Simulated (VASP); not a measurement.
# ThGa2 (P1) in VASP: notebook

The runs below take ThGa2 through single point, with LDA.

Everything below comes from runs of VASP 6.6.1. Logs are shortened: lines on timing, memory, paths and dates and some standing lists are left out, and cuts for length are marked.

**1. Starting point**

The typed cell holds 3 atoms: a = 4.249 Å, b = 4.249 Å, c = 4.253 Å, α = 90.00°, β = 90.00°, γ = 120.00°.

**2. Single point, LDA**

File INCAR:

```
SYSTEM = ThGa2
  ALGO = Normal
  EDIFF = 1E-7
  ENCUT = 520
  ISIF = 2
  ISMEAR = -1
  LASPH = .TRUE.
  LCHARG = .FALSE.
  LREAL = .FALSE.
  LWAVE = .FALSE.
  NBANDS = 26
  NELM = 100
  PREC = Accurate
  SIGMA = 0.08
```

File KPOINTS:

```
k-points
0
G
  5 5 5
  0 0 0
```

File POSCAR:

```
ThGa2
1.0
    4.2490000000      0.0000000000      0.0000000000
   -2.1245000000      3.6797419407      0.0000000000
    0.0000000000      0.0000000000      4.2530000000
Th Ga
1 2
Direct
    0.0053960794      0.0060550442      0.0016317893
    0.3389673025      0.6555957018      0.5072468846
    0.6430740671      0.3242526295      0.4873225958
```

Potentials or basis: VASP PAW LDA potentials, release 64 (Th, Ga_d).

Launch:

```console
cat potpaw_LDA.64/Th/POTCAR potpaw_LDA.64/Ga_d/POTCAR > POTCAR
mpirun -np 1 vasp_std > vasp.out
```

OUTCAR:

```text
SYSTEM = ThGa2
   EDIFF = 1E-7
   ENCUT = 520
   ISIF = 2
   ISMEAR = -1
   LASPH = .TRUE.
   LREAL = .FALSE.
   NELM = 100
   PREC = Accurate

 ion  position               nearest neighbor table
   1  0.005  0.006  0.002-   3 3.13   2 3.18   3 3.21   2 3.22   2 3.23   3 3.25   3 3.25   2 3.26
                             2 3.28   2 3.31   3 3.33   3 3.33
   2  0.339  0.656  0.507-   3 2.34   3 2.47   3 2.56   1 3.18   1 3.22   1 3.23   1 3.26   1 3.28
                             1 3.31
   3  0.643  0.324  0.487-   2 2.34   2 2.47   2 2.56   1 3.13   1 3.21   1 3.25   1 3.25   1 3.33
                             1 3.33

  LATTYP: Found a hexagonal cell.
 ALAT       =     4.2490000000
 C/A-ratio  =     1.0009413980

  Lattice vectors:

 A1 = (   4.2490000000,   0.0000000000,   0.0000000000)
 A2 = (  -2.1245000000,   3.6797419407,   0.0000000000)
 A3 = (   0.0000000000,   0.0000000000,   4.2530000000)

Analysis of symmetry for initial positions (statically):
=====================================================================
 Subroutine PRICEL returns:
 Original cell was already a primitive cell.

 Routine SETGRP: Setting up the symmetry group for a
 hexagonal supercell.

 Subroutine GETGRP returns: Found  1 space group operations
 (whereof  1 operations were pure point group operations)
 out of a pool of 24 trial point group operations.

The static configuration has the point symmetry C_1 .

Analysis of symmetry for dynamics (positions and initial velocities):
=====================================================================
 Subroutine PRICEL returns:
 Original cell was already a primitive cell.

 Routine SETGRP: Setting up the symmetry group for a
 hexagonal supercell.

 Subroutine GETGRP returns: Found  1 space group operations
 (whereof  1 operations were pure point group operations)
 out of a pool of 24 trial point group operations.

The dynamic configuration has the point symmetry C_1 .

 Subroutine INISYM returns: Found  1 space group operations
 (whereof  1 operations are pure point group operations),
 and found     1 'primitive' translations

----------------------------------------------------------------------------------------

                                     Primitive cell

  volume of cell :      66.4966

  direct lattice vectors                    reciprocal lattice vectors
     4.249000000  0.000000000  0.000000000     0.235349494  0.135879094  0.000000000
    -2.124500000  3.679741941  0.000000000     0.000000000  0.271758187  0.000000000
     0.000000000  0.000000000  4.253000000     0.000000000  0.000000000  0.235128145

  length of vectors
     4.249000000  4.249000000  4.253000000     0.271758187  0.271758187  0.235128145

  position of ions in fractional coordinates (direct lattice)
     0.005396079  0.006055044  0.001631789
     0.338967303  0.655595702  0.507246885
     0.643074067  0.324252630  0.487322596

  ion indices of the primitive-cell ions
   primitive index   ion index
                 1           1
                 2           2
                 3           3

----------------------------------------------------------------------------------------

 KPOINTS: k-points

Automatic generation of k-mesh.
 Grid dimensions read from file:
 generate k-points for:    5    5    5

 Generating k-lattice:

  Cartesian coordinates                     Fractional coordinates (reciprocal lattice)
     0.047069899  0.027175819  0.000000000     0.200000000  0.000000000  0.000000000
     0.000000000  0.054351637  0.000000000     0.000000000  0.200000000  0.000000000
     0.000000000  0.000000000  0.047025629     0.000000000  0.000000000  0.200000000

  Length of vectors
     0.054351637  0.054351637  0.047025629

  Shift w.r.t. Gamma in fractional coordinates (k-lattice)
     0.000000000  0.000000000  0.000000000

 Subroutine IBZKPT returns following result:
 ===========================================

 Found     63 irreducible k-points:

 Following reciprocal coordinates:
            Coordinates               Weight
  0.000000  0.000000  0.000000      1.000000
  0.200000 -0.000000  0.000000      2.000000
  0.000000  0.200000  0.000000      2.000000
 -0.200000  0.200000  0.000000      2.000000
  0.400000  0.000000  0.000000      2.000000
  0.000000  0.400000  0.000000      2.000000
[... 16 lines left out ...]
 -0.400000  0.400000  0.200000      2.000000
 -0.400000 -0.000000  0.200000      2.000000
 [... further k-points ...]
   k-points           NKPTS =     63   k-points in BZ     NKDIM =     63   number of bands    NBANDS=     26
   number of dos      NEDOS =    301   number of ions     NIONS =      3
   total plane-waves  NPLWV =  32768
   dimension x,y,z NGX =    32 NGY =   32 NGZ =   32
   dimension x,y,z NGXF=    64 NGYF=   64 NGZF=   64
   ions per type =               1   2
   NGX,Y,Z   is equivalent  to a cutoff of  12.52, 12.52, 12.51 a.u.
   NGXF,Y,Z  is equivalent  to a cutoff of  25.04, 25.04, 25.02 a.u.
 SYSTEM =  ThGa2
   PREC   = accura    normal or accurate (medium, high low for compatibility)
   ISTART =      0    job   : 0-new  1-cont  2-samecut
   ICHARG =      2    charge: 1-file 2-atom 10-const
   ISPIN  =      1    spin polarized calculation?
   LNONCOLLINEAR =      F non collinear calculations
   LSORBIT =      F    spin-orbit coupling
   LASPH  =      T    aspherical Exc in radial PAW
   ENCUT  =  520.0 eV  38.22 Ry    6.18 a.u.   7.90  7.90  7.91*2*pi/ulx,y,z
   NELM   =    100;   NELMIN=  2; NELMDL= -5     # of ELM steps
   EDIFF  = 0.1E-06   stopping-criterion for ELM
   LREAL  =      F    real-space projection
   EDIFFG = 0.1E-05   stopping-criterion for IOM
   NSW    =      0    number of steps for IOM
   IBRION =     -1    ionic relax: 0-MD 1-quasi-New 2-CG
   NFREE  =      0    steps in history (QN), initial steepest desc. (CG)
   ISIF   =      2    stress and relaxation
   ISYM   =      2    0-nonsym 1-usesym 2-fastsym
   POTIM  = 0.5000    time-step for ionic-motion
   TEBEG  =    0.0;   TEEND  =   0.0 temperature during run
   PSTRESS=    0.0 pullay stress
   NELECT =      38.0000    total number of electrons
   NUPDOWN=      -1.0000    fix difference up-down
   EMIN   =  10.00;   EMAX   =-10.00  energy-range for DOS
   EFERMI =   0.00;   METHOD = LEGACY
   ISMEAR =    -1;   SIGMA  =   0.08  broadening in eV -4-tet -1-fermi 0-gaus
   EFERMI_NEDOS =   21; number of points for ismear=-14 and -15
   IALGO  =     38    algorithm
   IMIX   =      4    mixing-type and parameters
     AMIX     =   0.40;   BMIX     =  1.00
     AMIX_MAG =   1.60;   BMIX_MAG =  1.00
  volume/ion in A,a.u.               =      22.17       149.58
  Fermi-wavevector in a.u.,A,eV,Ry     =   1.358531  2.567251 25.110999  1.845606
  Thomas-Fermi vector in A             =   2.485356
   LORBIT       =      0    0 simple, 1 ext, 2 COOP (PROOUT), +10 PAW based schemes
   GGA     = CA    functional components
   LHFCALC =     F    Hartree Fock is set to
   AEXX    =    0.0000 exact exchange contribution
   IVDW    =     0    specifies the selected vdW correction
   LEPSILON=     F    determine dielectric tensor
   LRPA    =     F    only Hartree local field effects (RPA)
 non-spin polarized calculation
  energy-cutoff  :      520.00
  volume of cell :       66.50
 maximum number of plane-waves:      1808
   NGX = 15   NGY = 15   NGZ = 15

 number of electron      38.0000001 magnetization

 Free energy of the ion-electron system (eV)
  ---------------------------------------------------
  ext. energy  EPLUGINS =         0.00000000
  ---------------------------------------------------
  free energy    TOTEN  =       -17.31846398 eV

  energy without entropy =      -17.29893621  energy(sigma->0) =      -17.30870010

 E-fermi :   6.6749     XC(G=0): -11.4001

 val. band max:        6.6635031159   @ k =  -0.2000  -0.4000   0.0000
 cond. band min:       6.6940388490   @ k =   0.4000   0.4000   0.0000
 fundamental gap:      0.0305357331
 Fermi energy:         6.6749299846

 k-point     1 :       0.0000    0.0000    0.0000
  band No.  band energies     occupation
      1     -33.0235      2.00000
      2     -10.9703      2.00000
      3     -10.7803      2.00000
      4     -10.7605      2.00000
      5      -8.4016      2.00000
      6      -8.2679      2.00000
[... 18 lines left out ...]
     25       9.0934      0.00000
     26       9.5654      0.00000

 k-point     2 :       0.2000   -0.0000    0.0000
  band No.  band energies     occupation
      1     -33.0177      2.00000
      2     -10.9621      2.00000
      3     -10.9571      2.00000
      4     -10.7935      2.00000
      5      -8.4137      2.00000
      6      -8.3026      2.00000
[... 18 lines left out ...]
     25       9.0320      0.00000
     26       9.0952      0.00000

 k-point     3 :       0.0000    0.2000    0.0000
  band No.  band energies     occupation
      1     -33.0177      2.00000
      2     -10.9593      2.00000
      3     -10.9495      2.00000
      4     -10.8011      2.00000
      5      -8.4346      2.00000
      6      -8.3589      2.00000
[... 18 lines left out ...]
     25       9.0424      0.00000
     26       9.0997      0.00000

 k-point     4 :      -0.2000    0.2000    0.0000
  band No.  band energies     occupation
      1     -33.0177      2.00000
      2     -10.9588      2.00000
      3     -10.9372      2.00000
      4     -10.8107      2.00000
      5      -8.4597      2.00000
      6      -8.3633      2.00000
[... 18 lines left out ...]
     25       9.0588      0.00000
     26       9.1069      0.00000
[... 496 lines left out ...]
      1     -33.0052      2.00000
      2     -11.1828      2.00000
      3     -11.0612      2.00000
      4     -10.8504      2.00000
      5      -8.4893      2.00000
      6      -8.4508      2.00000
[... 18 lines left out ...]
     25       8.8425      0.00000
     26       8.9013      0.00000

 k-point    23 :      -0.4000    0.4000    0.2000
  band No.  band energies     occupation
      1     -33.0053      2.00000
      2     -11.1664      2.00000
      3     -11.0619      2.00000
      4     -10.8603      2.00000
      5      -8.5423      2.00000
      6      -8.4664      2.00000
[... 18 lines left out ...]
     25       8.8341      0.00000
     26       8.8962      0.00000

 k-point    24 :      -0.4000   -0.0000    0.2000
  band No.  band energies     occupation
      1     -33.0052      2.00000
      2     -11.1948      2.00000
      3     -11.0615      2.00000
      4     -10.8420      2.00000
      5      -8.4438      2.00000
      6      -8.3807      2.00000
[... 18 lines left out ...]
     25       8.8385      0.00000
     26       8.9107      0.00000

 [... further k-points ...]
[... 5 lines left out ...]
  --------------------------------------------------------------------------------------
  -------------------------------------------------------------------------------------
  Total       -1.5204409     -1.7597830     -2.0335854     -0.5676543      0.0401320      0.0003945
  in kB      -36.6336880    -42.4004258    -48.9974558    -13.6771320      0.9669444      0.0095047
  external PRESSURE =     -42.6771899 kB  Pullay stress =       0.0000000 kB

 VOLUME and BASIS-vectors are now :
 -----------------------------------------------------------------------------
  energy-cutoff  :      520.00
  volume of cell :       66.50
      direct lattice vectors                 reciprocal lattice vectors
     4.249000000  0.000000000  0.000000000     0.235349494  0.135879094  0.000000000
    -2.124500000  3.679741941  0.000000000     0.000000000  0.271758187  0.000000000
     0.000000000  0.000000000  4.253000000     0.000000000  0.000000000  0.235128145

 POSITION                                       TOTAL-FORCE (eV/Angst)
 -----------------------------------------------------------------------------------
      0.01006      0.02228      0.00694        -0.161021     -0.307225     -0.104514
      0.04746      2.41242      2.15732        -0.997308      0.366854      0.059631
      2.04355      1.19317      2.07258         1.158330     -0.059629      0.044883
 -----------------------------------------------------------------------------------
    total drift:                                0.000304     -0.000303     -0.000098

  FREE ENERGIE OF THE ION-ELECTRON SYSTEM (eV)
  ---------------------------------------------------
  free  energy   TOTEN  =       -17.3184639839 eV

  energy  without entropy=      -17.2989362109  energy(sigma->0) =      -17.30870010
```

Wall time 50 s (1 thread of Intel Xeon Platinum 8559C (Emerald Rapids), shared host); peak memory 0.24 GiB.

Results:

- Free energy: -17.3185 eV
- Pressure: -4.3 GPa
- Largest force: 1.161 eV/Å
- Band gap on the k mesh: none (metal or under the smearing width)

Forces on the atoms (eV/Å):
```
Th  -0.161 -0.307 -0.105
Ga  -0.997  0.367  0.060
Ga   1.158 -0.060  0.045
```

Caveat: spin-orbit coupling is left out, which moves the levels of the heavy elements; forces of over 1 eV/Å show positions far from the minimum, so gaps and moduli don't describe the material at rest.

**3. Single point, LDA**

File INCAR:

```
  PREC = Accurate
  ENCUT = 520
  EDIFF = 1E-7
  ISMEAR = -1
  SIGMA = 0.08
  LREAL = F
  LASPH = T
  NELM = 100
  ALGO = Normal
  ISIF = 2
  LWAVE = F
  LCHARG = F
  NBANDS = 26
```

File KPOINTS:

```
regular mesh
0
Gamma
  5 5 5
```

File POSCAR:

```
ThGa2
1.0
    4.2490000000      0.0000000000      0.0000000000
   -2.1245000000      3.6797419407      0.0000000000
    0.0000000000      0.0000000000      4.2530000000
Th Ga
1 2
Direct
    0.0100541260      0.0113410127      0.0030350341
    0.3392100905      0.6475399738      0.5149487421
    0.6273300123      0.3147174499      0.4749501528
```

Potentials or basis: VASP PAW LDA potentials, release 64 (Th, Ga_d).

Launch:

```console
cat potpaw_LDA.64/Th/POTCAR potpaw_LDA.64/Ga_d/POTCAR > POTCAR
mpirun -np 1 vasp_std > vasp.out
```

Wall time 49 s (1 thread of Intel Xeon Platinum 8559C (Emerald Rapids), shared host); peak memory 0.24 GiB.

The run converged. Its results:

```
Free energy            : -17.2021 eV
Pressure               : -3.4 GPa
Largest force          : 1.803 eV/Å
Band gap on the k mesh : none (metal or under the smearing width)
```

Forces in eV/Å, atoms in the order of the input:
```
Th  -0.341 -0.600 -0.214
Ga  -1.459  0.666  0.129
Ga   1.800 -0.065  0.085
```

Stress tensor (GPa, compression positive):
```
-2.47 -1.98  0.07
-1.98 -3.45  0.36
 0.07  0.36 -4.26
```

Levels at points of the mesh, in eV from the Fermi level:
```
           k point  band 16  band 17  band 18  band 19  band 20  band 21  band 22  band 23
(0.00, 0.00, 0.00)    -1.75    -1.25    -1.14    -0.68    -0.19     1.09     1.42     1.78
```

Caveat: spin-orbit coupling is left out, which moves the levels of the heavy elements; forces of over 1 eV/Å show positions far from the minimum, so gaps and moduli don't describe the material at rest.

**4. Single point, LDA**

File INCAR:

```
ALGO = Normal ; EDIFF = 1E-6
ENCUT = 520 ; GGA = CA
ISIF = 2 ; ISMEAR = -1
LASPH = T ; LCHARG = F
LREAL = F ; LWAVE = F
NBANDS = 26 ; NELM = 100
PREC = Accurate ; SIGMA = 0.08
```

File KPOINTS:

```
k-points
0
Gamma
  5 5 5
```

File POSCAR:

```
ThGa2
1.0
    4.2490000000      0.0000000000      0.0000000000
   -2.1245000000      3.6797419407      0.0000000000
    0.0000000000      0.0000000000      4.2530000000
Th Ga
1 2
Direct
    0.0132405704      0.0151396486      0.0039783682
    0.3320268342      0.6446514561      0.5235711263
    0.6239085770      0.3049637768      0.4631890430
```

Launch:

```console
cat potpaw_LDA.64/Th/POTCAR potpaw_LDA.64/Ga_d/POTCAR > POTCAR
mpirun -np 1 vasp_std > vasp.out
```

Run time: 44 s. Hardware: 1 thread of Intel Xeon Platinum 8559C (Emerald Rapids), shared host; peak memory 0.24 GiB.

The run converged. Its results:

| Property | Result |
| --- | --- |
| Free energy | -17.2180 eV |
| Pressure | -3.3 GPa |
| Largest force | 1.550 eV/Å |
| Band gap on the k mesh | none (metal or under the smearing width) |

Forces in eV/Å, atoms in the order of the input:
```
Th  -0.447 -0.791 -0.298
Ga  -1.057  0.456  0.137
Ga   1.505  0.335  0.161
```

Stress tensor (GPa, compression positive):
```
-3.12 -1.23  0.30
-1.23 -3.30  0.43
 0.30  0.43 -3.40
```

Levels at points of the mesh, in eV from the Fermi level:
| k point | band 15 | band 16 | band 17 | band 18 | band 19 | band 20 | band 21 | band 22 | band 23 | band 24 |
| --- | --- | --- | --- | --- | --- | --- | --- | --- | --- | --- |
| (0.00, 0.00, 0.00) | -9.88 | -1.72 | -1.30 | -1.23 | -0.77 | -0.06 | 1.12 | 1.40 | 1.77 | 1.79 |

Caveat: spin-orbit coupling is left out, which moves the levels of the heavy elements; forces of over 1 eV/Å show positions far from the minimum, so gaps and moduli don't describe the material at rest.
